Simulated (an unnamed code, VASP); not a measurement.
# Cross-check of ZrB between VASP and the unnamed code, part 2 of 2

One calculation is typed for both programs; each brings its own data sets. How far apart do they land? The cell is taken from a series of runs on this material, whose earlier steps may have relaxed, scaled, displaced or heated it; both programs get it as it stands.

VASP 6.6.1 and the unnamed code.

So far: Starting point; the unnamed code: zone-centre phonons, PBEsol.

## 3. VASP: zone-centre phonons, PBEsol

Level of this step: PBEsol; plane waves and PAW (Zr_sv, B) (VASP).

The same cell, functional, mesh and smearing now go to VASP, with its own data sets.

Lines of VASP's logs that name or quote its potential files are left out.

INCAR reads:

```
SYSTEM = ZrB
PREC = Accurate
ENCUT = 500
EDIFF = 1E-08
NELM = 120
ISMEAR = 1
SIGMA = 0.2
LREAL = .FALSE.
ALGO = Normal
GGA = PS
NBANDS = 13
LASPH = .TRUE.
LORBIT = 11
LWAVE = .FALSE.
LCHARG = .FALSE.
ISIF = 2
IBRION = 8
GGA_COMPAT = .FALSE.
KPAR = 2
```

POSCAR reads:

```
ZrB
1.0
    0.0000000000      2.4067447013      2.4067447013
    2.4067447013      0.0000000000      2.4067447013
    2.4067447013      2.4067447013      0.0000000000
Zr B
1 1
Direct
    0.0000000000      0.0000000000      0.0000000000
    0.5000000000      0.5000000000      0.5000000000
```

KPOINTS reads:

```
Automatic mesh
0
Gamma
16 16 16
0 0 0
```

PAW data sets: Zr_sv and B (PBE family, release 64).

Launch:

```
$ mpirun -np 2 vasp_std
```

Numbers of over 12 decimals in the logs are rounded to 6 here.

The log of the run:

```text
[banner, memory and clock lines left out]
running    2 mpi-ranks, on    1 nodes
 distrk:  each k-point on    1 cores,    2 groups
 distr:  one band on    1 cores,    1 groups

 POSCAR found type information on POSCAR ZrB
 POSCAR found :  2 types and       2 ions
|                                                                             |
|               ----> ADVICE to this user running VASP <----                  |
|                                                                             |
|     You enforced a specific xc type in the INCAR file but a different       |
|     [... a line on the potential file left out ...]
|     I HOPE YOU KNOW WHAT YOU ARE DOING!                                     |
|                                                                             |

 LDA part: xc-table for (Slater+PW92), standard interpolation
 POSCAR, INCAR and KPOINTS ok, starting setup
 FFT: planning ... GRIDC
 FFT: planning ... GRID_SOFT
 FFT: planning ... GRID
 WAVECAR not read
 entering main loop
       N       E                     dE             d eps       ncg     rms          rms(c)
DAV:   1     0.915616160538E+02    0.91562E+02   -0.77306E+03  3778   0.107E+03
DAV:   2    -0.147457555972E+02   -0.10631E+03   -0.10123E+03  4495   0.291E+02
DAV:   3    -0.185701819740E+02   -0.38244E+01   -0.37605E+01  5892   0.466E+01
DAV:   4    -0.186519838401E+02   -0.81802E-01   -0.81771E-01  4381   0.625E+00
DAV:   5    -0.186538311092E+02   -0.18473E-02   -0.18472E-02  5658   0.693E-01    0.194E+01
DAV:   6    -0.169285113040E+02    0.17253E+01   -0.35928E+00  4299   0.149E+01    0.724E+00
DAV:   7    -0.169069093178E+02    0.21602E-01   -0.26916E-01  5608   0.375E+00    0.301E+00
DAV:   8    -0.169047596135E+02    0.21497E-02   -0.22626E-02  4640   0.139E+00    0.209E-01
DAV:   9    -0.169047466668E+02    0.12947E-04   -0.17782E-03  5396   0.273E-01    0.106E-01
DAV:  10    -0.169048105460E+02   -0.63879E-04   -0.19589E-04  4415   0.166E-01    0.653E-03
DAV:  11    -0.169048104701E+02    0.75901E-07   -0.64945E-06  4881   0.252E-02    0.343E-03
DAV:  12    -0.169048096456E+02    0.82451E-06   -0.61351E-07  4282   0.913E-03    0.117E-03
DAV:  13    -0.169048096487E+02   -0.30871E-08   -0.37335E-08  4522   0.197E-03
   1 F= -.16904810E+02 E0= -.16905105E+02  d E =0.886893E-03
 Linear response reoptimize wavefunctions to high precision
DAV:   1    -0.169048096391E+02    0.95879E-08   -0.19867E-09  3672   0.446E-04
DAV:   2    -0.169048096391E+02   -0.20236E-10   -0.11192E-10  2140   0.925E-05
 Linear response DOF=           2
 Linear response progress:
  Degree of freedom:   1/  2
       N       E                     dE             d eps       ncg     rms          rms(c)
RMM:   1    -0.702122951466E+00   -0.70212E+00    0.30637E+00 10119   0.159E+01
RMM:   2    -0.647800445579E+00    0.54323E-01   -0.19596E-01 14670   0.309E+00    0.205E-01
RMM:   3    -0.649294570003E+00   -0.14941E-02   -0.32131E-02 17331   0.100E+00    0.774E-02
RMM:   4    -0.650954513013E+00   -0.16599E-02   -0.48178E-03 20959   0.369E-01    0.323E-02
RMM:   5    -0.651532229391E+00   -0.57772E-03   -0.10872E-03 20901   0.154E-01    0.202E-02
RMM:   6    -0.651551829663E+00   -0.19600E-04   -0.21527E-04 21341   0.689E-02    0.583E-03
RMM:   7    -0.651528686732E+00    0.23143E-04   -0.66504E-05 22334   0.333E-02    0.248E-03
RMM:   8    -0.651511421704E+00    0.17265E-04   -0.34663E-05 21909   0.181E-02    0.372E-04
RMM:   9    -0.651517924079E+00   -0.65024E-05   -0.23822E-05 22483   0.106E-02    0.291E-04
RMM:  10    -0.651523141555E+00   -0.52175E-05   -0.18250E-05 22693   0.713E-03    0.312E-04
RMM:  11    -0.651523877816E+00   -0.73626E-06   -0.14278E-05 23433   0.531E-03    0.332E-04
 first order change of Fermi-energy   0.71561E-03
 force on displaced ion       1 direction 1 :  -7.793   0.000   0.000
 Linear response progress:
  Degree of freedom:   2/  2
       N       E                     dE             d eps       ncg     rms          rms(c)
RMM:   1    -0.408647780610E-01   -0.40865E-01   -0.91732E-03 20958   0.103E+00
RMM:   2    -0.399801865083E-01    0.88459E-03   -0.12037E-03 17643   0.188E-01    0.110E-01
RMM:   3    -0.401572814086E-01   -0.17709E-03   -0.58328E-04 16711   0.114E-01    0.500E-02
RMM:   4    -0.406671145963E-01   -0.50983E-03   -0.27141E-04 17089   0.817E-02    0.960E-03
RMM:   5    -0.407087384414E-01   -0.41624E-04   -0.58829E-05 19939   0.302E-02    0.309E-03
RMM:   6    -0.407168712799E-01   -0.81328E-05   -0.81525E-06 20165   0.112E-02    0.779E-04
RMM:   7    -0.407148734931E-01    0.19978E-05   -0.13772E-06 21080   0.435E-03    0.207E-04
RMM:   8    -0.407159901696E-01   -0.11167E-05   -0.90788E-07 20892   0.191E-03    0.114E-04
RMM:   9    -0.407154725118E-01    0.51766E-06   -0.38208E-07 20964   0.884E-04    0.314E-05
RMM:  10    -0.407155801647E-01   -0.10765E-06   -0.56608E-07 21947   0.425E-04    0.790E-06
RMM:  11    -0.407155562513E-01    0.23913E-07   -0.14303E-07 22104   0.197E-04    0.524E-06
RMM:  12    -0.407155748477E-01   -0.18596E-07   -0.11295E-07 21796   0.982E-05    0.318E-06
RMM:  13    -0.407155727924E-01    0.20553E-08   -0.34436E-08 21814   0.495E-05    0.325E-06
 first order change of Fermi-energy  -0.48344E-03
 force on displaced ion       2 direction 1 :  -7.668   0.000   0.000
 Linear response finished
```

From OUTCAR (step 3):

```text
ion  position               nearest neighbor table
   1  0.000  0.000  0.000-   2 2.41   2 2.41   2 2.41   2 2.41   2 2.41   2 2.41
   2  0.500  0.500  0.500-   1 2.41   1 2.41   1 2.41   1 2.41   1 2.41   1 2.41

  LATTYP: Found a face centered cubic cell.
 ALAT       =     4.8134894026

 Subroutine GETGRP returns: Found 48 space group operations
 (whereof 48 operations were pure point group operations)

The static configuration has the point symmetry O_h .

 Found    145 irreducible k-points:

   k-points           NKPTS =    145   k-points in BZ     NKDIM =    145   number of bands    NBANDS=     13

   dimension x,y,z NGX =    28 NGY =   28 NGZ =   28
   dimension x,y,z NGXF=    56 NGYF=   56 NGZF=   56

   ENCUT  =  500.0 eV  36.75 Ry    6.06 a.u.   6.21  6.21  6.21*2*pi/ulx,y,z

   NELECT =      15.0000    total number of electrons

 k-points in reciprocal lattice and weights: Automatic mesh
   0.00000000  0.00000000  0.00000000       0.000
   0.06250000  0.00000000  0.00000000       0.002
   0.12500000  0.00000000  0.00000000       0.002
   0.18750000  0.00000000  0.00000000       0.002
   0.25000000  0.00000000  0.00000000       0.002
   0.31250000  0.00000000  0.00000000       0.002
   0.37500000  0.00000000  0.00000000       0.002
   0.43750000  0.00000000  0.00000000       0.002
   0.50000000  0.00000000  0.00000000       0.001
[...]
-0.31250000  0.50000000  0.18750000       0.003
  -0.25000000  0.50000000  0.25000000       0.001

 average (electrostatic) potential at core
       1 -73.8129       2 -23.2586

  Total        0.9885724      0.9885724      0.9885724     -0.0000000      0.0000000      0.0000000
  in kB       56.8066250     56.8066250     56.8066250     -0.0000000      0.0000000      0.0000000
  external PRESSURE =      56.8066250 kB  Pullay stress =       0.0000000 kB

  energy-cutoff  :      500.00
  volume of cell :       27.88
      direct lattice vectors                 reciprocal lattice vectors
     0.000000000  2.406744701  2.406744701    -0.207749497  0.207749497  0.207749497
     2.406744701  0.000000000  2.406744701     0.207749497 -0.207749497  0.207749497
     2.406744701  2.406744701  0.000000000     0.207749497  0.207749497 -0.207749497

 POSITION                                       TOTAL-FORCE (eV/Angst)
 -----------------------------------------------------------------------------------
      0.00000      0.00000      0.00000         0.000000      0.000000      0.000000
      2.40674      2.40674      2.40674         0.000000      0.000000      0.000000
 -----------------------------------------------------------------------------------
    total drift:                               -0.000000      0.000000      0.000000

 Eigenvectors and eigenvalues of the dynamical matrix
 ----------------------------------------------------

   1 f  =   13.936663 THz    87.566634 2PiTHz  464.877029 cm-1    57.637380 meV
             X         Y         Z           dx          dy          dz
      0.000000  0.000000  0.000000     0.327875    0.000000   -0.000000
      2.406745  2.406745  2.406745    -0.944721    0.000000   -0.000000

   2 f  =   13.936663 THz    87.566634 2PiTHz  464.877029 cm-1    57.637380 meV
             X         Y         Z           dx          dy          dz
      0.000000  0.000000  0.000000     0.000000    0.327875   -0.000000
      2.406745  2.406745  2.406745     0.000000   -0.944721   -0.000000

   3 f  =   13.936663 THz    87.566634 2PiTHz  464.877029 cm-1    57.637380 meV
             X         Y         Z           dx          dy          dz
      0.000000  0.000000  0.000000     0.000000    0.000000   -0.327875
      2.406745  2.406745  2.406745     0.000000    0.000000    0.944721

   4 f/i=    0.034944 THz     0.219558 2PiTHz    1.165599 cm-1     0.144516 meV
             X         Y         Z           dx          dy          dz
      0.000000  0.000000  0.000000    -0.235158    0.884251    0.235158
      2.406745  2.406745  2.406745    -0.081614    0.306888    0.081614

   5 f/i=    0.034944 THz     0.219558 2PiTHz    1.165599 cm-1     0.144516 meV
             X         Y         Z           dx          dy          dz
      0.000000  0.000000  0.000000     0.668019    0.000000    0.668019
      2.406745  2.406745  2.406745     0.231843    0.000000    0.231843

   6 f/i=    0.034944 THz     0.219558 2PiTHz    1.165599 cm-1     0.144516 meV
             X         Y         Z           dx          dy          dz
      0.000000  0.000000  0.000000    -0.625260   -0.332564    0.625260
      2.406745  2.406745  2.406745    -0.217003   -0.115420    0.217003

 ELASTIC MODULI CONTR FROM IONIC RELAXATION (kBar)
 Direction    XX          YY          ZZ          XY          YZ          ZX
 --------------------------------------------------------------------------------
 XX           0.0000      0.0000      0.0000      0.0000      0.0000      0.0000
 YY           0.0000      0.0000      0.0000      0.0000      0.0000      0.0000
 ZZ           0.0000      0.0000      0.0000      0.0000      0.0000      0.0000
 XY           0.0000      0.0000      0.0000      0.0000      0.0000      0.0000
 YZ           0.0000      0.0000      0.0000      0.0000      0.0000      0.0000
 ZX           0.0000      0.0000      0.0000      0.0000      0.0000      0.0000
 --------------------------------------------------------------------------------
```

## 4. Side by side

Known differences besides the potentials themselves: VASP's run holds the zone centre alone; the cutoff is 420 eV in the unnamed code and 500 eV in VASP; the unnamed code makes its cores anew for this functional, VASP keeps those of its PBE data sets. Total energies have different zeros and are not compared.

Both answers:

```csv
quantity,unnamed code,VASP,difference
optical mode 1 to 3 (cm⁻¹),463.3,464.9,-0.33 %
```

Modes are paired by rising frequency, not by their patterns, so a pair may set unlike modes beside each other; they are those without the splitting of longitudinal modes.

## 5. What came out

* r.m.s. difference of the optical zone-centre modes, each program's sorted by frequency (zone-centre phonons, PBEsol): 1.5 cm⁻¹

The r.m.s. difference of the optical zone-centre modes, each program's sorted by frequency is 1.5 cm⁻¹ (zone-centre phonons, PBEsol). How closely two codes agree says nothing of how well the functional describes the real material.

[Lines on the potential files, build, host, timing and source positions are cut from VASP's logs without a mark.]

[Logs are printed without paths, hosts, clocks, repeated set-up lines and the standing remarks that a program may print on its own settings, such as how far it seeks lower states.]

[Hosts, paths, dates, database ids (printed as entryN), source tags and the programs' standing remarks are cut or masked in the printed files.]

[VASP runs that did not converge can be left out without a line of their own.]
